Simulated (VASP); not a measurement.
# Gallium with PBEsol: from relaxation to properties

What structure does Gallium take at this level, and what are its properties? The steps: relaxing cell and atoms (PBEsol), second relaxation, density, ELF and potential (PBEsol), band structure (PBEsol), density of states (PBEsol), electric field gradients (PBEsol) and vibrations at Γ (PBEsol). The start is a cell from a database of measured crystal structures.

Main program and level: VASP 6.6.1; PBEsol; plane waves and PAW (Ga_d).

### 1. The starting structure

Before any relaxation, the start is as follows. Symmetry: Cmce, No. 64, orthorhombic system. Conventional cell: a = 4.523 Å, b = 7.661 Å, c = 4.524 Å, α = 90.00°, β = 90.00°, γ = 90.00°. Ga has 5 Ga at 2.48 to 2.73 Å nearest.

### 2. Relaxing cell and atoms (PBEsol)

The start need not lie at this functional's minimum. ISIF = 3 frees volume, shape and positions, and EDIFFG sets the threshold on forces and stress at which the search stops. PBEsol restores the gradient expansion of exchange and is tuned for the cells of solids.

The input, INCAR:

```
SYSTEM = Ga
PREC = Accurate
ENCUT = 400
EDIFF = 1E-06
NELM = 100
ISMEAR = 1
SIGMA = 0.2
LREAL = .FALSE.
ALGO = Normal
GGA = PS
NBANDS = 32
LORBIT = 11
LWAVE = .FALSE.
LCHARG = .FALSE.
KPAR = 4
IBRION = 2
NSW = 60
ISIF = 3
EDIFFG = -0.01
```

The input, POSCAR:

```
Ga
1.0
    2.2615000000     -3.8305000000      0.0000000000
    2.2615000000      3.8305000000      0.0000000000
    0.0000000000      0.0000000000      4.5240000000
Ga
4
Direct
    0.8451000000      0.1549000000      0.0810000000
    0.6549000000      0.3451000000      0.5810000000
    0.1549000000      0.8451000000      0.9190000000
    0.3451000000      0.6549000000      0.4190000000
```

The input, KPOINTS:

```
Automatic mesh
0
Gamma
5 5 4
0 0 0
```

The projector-augmented-wave data sets are Ga_d (PBE family, release 64).

The run is started by

```
> mpirun -np 4 vasp_std
```

The log of the run:

```text
[banner, memory and clock lines left out]
running    4 mpi-ranks, on    1 nodes
 distrk:  each k-point on    1 cores,    4 groups
 distr:  one band on    1 cores,    1 groups

 POSCAR found type information on POSCAR Ga
 POSCAR found :  1 types and       4 ions
|                                                                             |
|               ----> ADVICE to this user running VASP <----                  |
|                                                                             |
|     You enforced a specific xc type in the INCAR file but a different       |
|     [... a line on the potential file left out ...]
|     I HOPE YOU KNOW WHAT YOU ARE DOING!                                     |
|                                                                             |

 LDA part: xc-table for (Slater+PW92), standard interpolation
 POSCAR, INCAR and KPOINTS ok, starting setup
 FFT: planning ... GRIDC
 FFT: planning ... GRID_SOFT
 FFT: planning ... GRID
 WAVECAR not read
 entering main loop
       N       E                     dE             d eps       ncg     rms          rms(c)
DAV:   1     0.317082709772E+03    0.31708E+03   -0.22756E+04  1784   0.266E+03
DAV:   2     0.216373181955E+02   -0.29545E+03   -0.29023E+03  1832   0.492E+02
DAV:   3    -0.127446682003E+02   -0.34382E+02   -0.34163E+02  1960   0.137E+02
DAV:   4    -0.136539506410E+02   -0.90928E+00   -0.90698E+00  1928   0.268E+01
DAV:   5    -0.136737135571E+02   -0.19763E-01   -0.19760E-01  2144   0.391E+00    0.266E+00
DAV:   6    -0.135172187727E+02    0.15649E+00   -0.33484E-01  2096   0.810E+00    0.138E+00
DAV:   7    -0.134840546256E+02    0.33164E-01   -0.77700E-02  2432   0.303E+00    0.355E-01
DAV:   8    -0.134808147636E+02    0.32399E-02   -0.15854E-02  1928   0.141E+00    0.446E-02
DAV:   9    -0.134809061323E+02   -0.91369E-04   -0.97065E-04  2040   0.345E-01    0.247E-02
DAV:  10    -0.134809093813E+02   -0.32490E-05   -0.21377E-04  1984   0.177E-01    0.516E-03
DAV:  11    -0.134809089574E+02    0.42390E-06   -0.38174E-05  2144   0.776E-02    0.441E-03
DAV:  12    -0.134809085209E+02    0.43644E-06   -0.61129E-06  1856   0.283E-02
   1 F= -.13480909E+02 E0= -.13479122E+02  d E =-.134809E+02
 curvature:   0.00 expect dE= 0.000E+00 dE for cont linesearch  0.000E+00
 trial: gam= 0.00000 g(F)=  0.732E-02 g(S)=  0.357E-01 ort = 0.000E+00 (trialstep = 0.100E+01)
 search vector abs. value=  0.430E-01
 bond charge predicted
       N       E                     dE             d eps       ncg     rms          rms(c)
DAV:   1    -0.142293119420E+02   -0.74840E+00   -0.10617E+01  1856   0.398E+01    0.520E+00
DAV:   2    -0.136481305566E+02    0.58118E+00   -0.17154E+00  2080   0.182E+01    0.220E+00
DAV:   3    -0.135202848730E+02    0.12785E+00   -0.15392E-01  2160   0.455E+00    0.575E-01
DAV:   4    -0.135031249981E+02    0.17160E-01   -0.37622E-02  1976   0.201E+00    0.387E-02
DAV:   5    -0.135033179244E+02   -0.19293E-03   -0.25725E-03  2352   0.460E-01    0.199E-02
DAV:   6    -0.135033116239E+02    0.63004E-05   -0.13430E-04  2128   0.996E-02    0.117E-02
DAV:   7    -0.135033058240E+02    0.57999E-05   -0.73021E-06  1800   0.256E-02    0.176E-03
DAV:   8    -0.135033056846E+02    0.13945E-06   -0.93184E-07  1008   0.102E-02
   2 F= -.13503306E+02 E0= -.13500928E+02  d E =-.223972E-01
[... from here on, the cycles between the ionic steps are left out ...]
   3 F= -.13503282E+02 E0= -.13500894E+02  d E =-.223733E-01
   4 F= -.13504081E+02 E0= -.13501739E+02  d E =-.799608E-03
   5 F= -.13505110E+02 E0= -.13503045E+02  d E =-.182827E-02
   6 F= -.13505569E+02 E0= -.13504592E+02  d E =-.228671E-02
   7 F= -.13505697E+02 E0= -.13504293E+02  d E =-.241493E-02
   8 F= -.13506243E+02 E0= -.13505170E+02  d E =-.546000E-03
   9 F= -.13506243E+02 E0= -.13505138E+02  d E =-.546620E-03
  10 F= -.13506662E+02 E0= -.13505602E+02  d E =-.418691E-03
  11 F= -.13506810E+02 E0= -.13505775E+02  d E =-.566084E-03
  12 F= -.13506920E+02 E0= -.13505938E+02  d E =-.676091E-03
  13 F= -.13506973E+02 E0= -.13506024E+02  d E =-.535661E-04
  14 F= -.13506972E+02 E0= -.13506015E+02  d E =-.525769E-04
  15 F= -.13506973E+02 E0= -.13506023E+02  d E =-.537359E-04
  16 F= -.13506973E+02 E0= -.13506019E+02  d E =-.538409E-04
  17 F= -.13506974E+02 E0= -.13506021E+02  d E =-.539920E-04
  18 F= -.13507048E+02 E0= -.13506096E+02  d E =-.744308E-04
  19 F= -.13507051E+02 E0= -.13506101E+02  d E =-.778601E-04
  20 F= -.13507053E+02 E0= -.13506102E+02  d E =-.791065E-04
 curvature:  -1.21 expect dE=-0.302E-04 dE for cont linesearch -0.238E-07
 trial: gam=-0.03257 g(F)=  0.327E-05 g(S)=  0.216E-04 ort = 0.324E-05 (trialstep = 0.723E+00)
 search vector abs. value=  0.252E-04
 bond charge predicted
       N       E                     dE             d eps       ncg     rms          rms(c)
DAV:   1    -0.135071508241E+02   -0.98216E-04   -0.17304E-03  2160   0.399E-01    0.575E-02
DAV:   2    -0.135070904923E+02    0.60332E-04   -0.23297E-04  2136   0.219E-01    0.295E-02
DAV:   3    -0.135070671697E+02    0.23323E-04   -0.32335E-05  2568   0.658E-02    0.699E-03
DAV:   4    -0.135070667401E+02    0.42965E-06   -0.11015E-05  1792   0.270E-02    0.196E-03
DAV:   5    -0.135070666644E+02    0.75685E-07   -0.73629E-07   968   0.810E-03
  21 F= -.13507067E+02 E0= -.13506131E+02  d E =-.140509E-04
 trial-energy change:   -0.000014  1 .order   -0.000015   -0.000018   -0.000012
 step:   2.0328(harm=  2.0328)  dis= 0.00036  next Energy=   -13.507078 (dE=-0.252E-04)
 reached required accuracy - stopping structural energy minimisation
```

Run time: 55 s. Hardware: 4 MPI ranks of Intel Xeon 6975P-C (Granite Rapids), shared host; peak memory 0.8 GiB; 3.6 min of CPU time.

The logs omit lines about the potential files and the build; timing stands in the text.

Parts of OUTCAR (step 2):

```text
ion  position               nearest neighbor table
   1  0.845  0.155  0.081-   3 2.48   2 2.69   2 2.69   4 2.73   4 2.73   3 2.79   3 2.79
   2  0.655  0.345  0.581-   4 2.48   1 2.69   1 2.69   3 2.73   3 2.73   4 2.79   4 2.79
   3  0.155  0.845  0.919-   1 2.48   4 2.69   4 2.69   2 2.73   2 2.73   1 2.79   1 2.79
   4  0.345  0.655  0.419-   2 2.48   3 2.69   3 2.69   1 2.73   1 2.73   2 2.79   2 2.79

  LATTYP: Found a base centered orthorhombic cell.
 ALAT       =     4.5230000000
 B/A-ratio  =     1.6937873093
 C/A-ratio  =     1.0002210922

 Subroutine GETGRP returns: Found  8 space group operations
 (whereof  4 operations were pure point group operations)

The static configuration has the point symmetry C_2h.
 The point group associated with its full space group is D_2h.

 Found     27 irreducible k-points:

   k-points           NKPTS =     27   k-points in BZ     NKDIM =     27   number of bands    NBANDS=     32

   dimension x,y,z NGX =    30 NGY =   30 NGZ =   30
   dimension x,y,z NGXF=    60 NGYF=   60 NGZF=   60

   ENCUT  =  400.0 eV  29.40 Ry    5.42 a.u.   7.25  7.25  7.38*2*pi/ulx,y,z

   NELECT =      52.0000    total number of electrons

 k-points in reciprocal lattice and weights: Automatic mesh
   0.00000000  0.00000000  0.00000000       0.010
   0.20000000  0.00000000  0.00000000       0.040
   0.40000000 -0.00000000  0.00000000       0.040
   0.20000000  0.20000000  0.00000000       0.020
   0.40000000  0.20000000  0.00000000       0.040
  -0.40000000  0.20000000  0.00000000       0.040
  -0.20000000  0.20000000  0.00000000       0.020
   0.40000000  0.40000000  0.00000000       0.020
  -0.40000000  0.40000000  0.00000000       0.020
[...]
0.40000000  0.40000000  0.50000000       0.020
  -0.40000000  0.40000000  0.50000000       0.020

 average (electrostatic) potential at core
       1 -65.0112       2 -65.0112       3 -65.0112       4 -65.0112

 E-fermi :   5.1213

 k-point     1 :       0.0000    0.0000    0.0000
  band No.  band energies     occupation
    ...
     22       0.9612      2.00000
     23       1.3830      2.00000
     24       3.2731      2.00000
     25       3.3088      2.00000
     26       4.5484      2.00039
     27       5.9681     -0.00000
     28       6.1767     -0.00000
     29       6.3166     -0.00000
     30      10.3296      0.00000
     31      10.6853      0.00000
    ...

 k-point     2 :       0.2000    0.0000    0.0000
  band No.  band energies     occupation
    ...
     22       0.0441      2.00000
     23       1.3673      2.00000
     24       1.6187      2.00000
     25       3.7253      2.00000
     26       4.2115      2.00000
     27       6.2883     -0.00000
     28       7.6999     -0.00000
     29       8.3498     -0.00000
     30       8.5764     -0.00000
     31       9.5184      0.00000
    ...

 k-point     3 :       0.4000   -0.0000    0.0000
  band No.  band energies     occupation
    ...
     22      -2.5475      2.00000
     23       1.6470      2.00000
     24       1.8290      2.00000
     25       3.5390      2.00000
     26       3.7263      2.00000
     27       6.2832     -0.00000
     28       6.3802     -0.00000
     29       8.8868     -0.00000
     30       9.6297      0.00000
     31      10.3574      0.00000
    ...

  Total       -0.0075906     -0.0249899     -0.0013656      0.0000000      0.0000000      0.0000000
  in kB       -0.1603824     -0.5280135     -0.0288540      0.0000000      0.0000000      0.0000000
  external PRESSURE =      -0.2390833 kB  Pullay stress =       0.0000000 kB

  energy-cutoff  :      400.00
  volume of cell :       75.83
      direct lattice vectors                 reciprocal lattice vectors
     2.256425155 -3.759290449  0.000000000     0.221589446 -0.133003823  0.000000000
     2.256425155  3.759290449 -0.000000000     0.221589446  0.133003823 -0.000000000
     0.000000000  0.000000000  4.469648100     0.000000000  0.000000000  0.223731260

 POSITION                                       TOTAL-FORCE (eV/Angst)
 -----------------------------------------------------------------------------------
      2.25643     -2.57796      0.39068         0.000000      0.004120     -0.002232
      2.25643     -1.18133      2.62551         0.000000     -0.004120     -0.002232
      2.25643      2.57796      4.07897         0.000000     -0.004120      0.002232
      2.25643      1.18133      1.84414         0.000000      0.004120      0.002232
 -----------------------------------------------------------------------------------
    total drift:                                0.000000      0.000000      0.000000

  FREE ENERGIE OF THE ION-ELECTRON SYSTEM (eV)
  ---------------------------------------------------
  free  energy   TOTEN  =       -13.5070666644 eV

  energy  without entropy=      -13.5042600085  energy(sigma->0) =      -13.50613111

 reached required accuracy - stopping structural energy minimisation

 total charge
# of ion       s       p       d       tot
------------------------------------------
    1        0.956   0.736   9.961  11.652
    2        0.956   0.736   9.961  11.652
    3        0.956   0.736   9.961  11.652
    4        0.956   0.736   9.961  11.652
--------------------------------------------------
tot          3.823   2.942  39.844  46.610

[... 3 further parts left out ...]
```

The k-mesh is coarse for a metal. The PAW data sets were made with PBE, which is usual practice but a small mismatch for other functionals. The run keeps the 8 symmetry operations of its start, so it cannot find a distortion of lower symmetry.

Step by step:

```tsv
step	energy less that of the first step (eV)	largest force (eV/Å)	pressure (GPa)	volume (Å³)
1	0.0000	0.1947	-2.00	78.38
2	-0.0224	0.0450	-0.03	75.64
3	-0.0224	0.0376	0.17	75.53
4	-0.0232	0.0358	0.15	75.55
5	-0.0242	0.0348	0.14	75.59
6	-0.0247	0.0399	0.19	75.66
7	-0.0248	0.0368	0.15	75.64
8	-0.0253	0.0328	-0.17	76.01
9	-0.0253	0.0323	-0.09	75.97
10	-0.0258	0.0192	0.06	75.92
11	-0.0259	0.0159	0.02	75.90
12	-0.0260	0.0213	0.13	75.84
13	-0.0261	0.0175	-0.07	75.93
14	-0.0261	0.0182	-0.02	75.91
15	-0.0261	0.0175	-0.13	75.92
16	-0.0261	0.0179	-0.05	75.92
17	-0.0261	0.0176	-0.10	75.92
18	-0.0261	0.0076	-0.08	75.87
19	-0.0261	0.0048	-0.04	75.84
20	-0.0261	0.0041	-0.02	75.85
21	-0.0262	0.0047	-0.02	75.83
```

```tsv
conventional cell, symmetrised	before	after	change
a (Å)	4.523	4.513	-0.2 %
b (Å)	7.661	7.519	-1.9 %
c (Å)	4.524	4.470	-1.2 %
volume (Å³/atom)	19.59	18.96	-3.3 %
```

The atoms that moved most (Å, as changes of fractional coordinates times the final cell):

```tsv
atom	dx	dy	dz	length
Ga2	0.000	-0.017	0.029	0.033
Ga4	0.000	0.017	-0.029	0.033
Ga1	0.000	0.017	0.029	0.033
Ga3	0.000	-0.017	-0.029	0.033
```

The relaxed structure:

```xyz
4
Lattice="2.2564 -3.7593 0.0000 2.2564 3.7593 0.0000 0.0000 0.0000 4.4696" Properties=species:S:1:pos:R:3 pbc="T T T"
Ga    2.2564   -2.5780    0.3907
Ga    2.2564   -1.1813    2.6255
Ga    2.2564    2.5780    4.0790
Ga    2.2564    1.1813    1.8441
```

This step gave:

* electrons: 52
* bands: 32
* irreducible k-points: 27
* symmetry operations: 8
* free energy (TOTEN): -13.51 eV
* energy at zero smearing: -13.51 eV
* Fermi energy: 5.121 eV
* pressure: -0.02391 GPa
* metallic: yes
* SCF cycles over all ionic steps: 117

It ends with a largest force of 0.005 eV/Å and a pressure of -0.02 GPa. The volume lies -3.3 % from that of the database's start, which holds the thermal and zero-point expansion of its experiment.

(Continued in part 2 of 5.)

[Lines on the potential files, build, host, timing and source positions are cut from VASP's logs without a mark.]

[Logs are printed without paths, hosts, clocks, repeated set-up lines and the standing remarks that a program may print on its own settings, such as how far it seeks lower states.]

[Hosts, paths, dates, database ids (printed as entryN), source tags and the programs' standing remarks are cut or masked in the printed files.]

[A measured line is paired with the nearest computed mode of its activity, which favours agreement.]

[In band tables of VASP the shares of atoms and orbitals are scaled to a sum of 1 inside the atoms' spheres.]
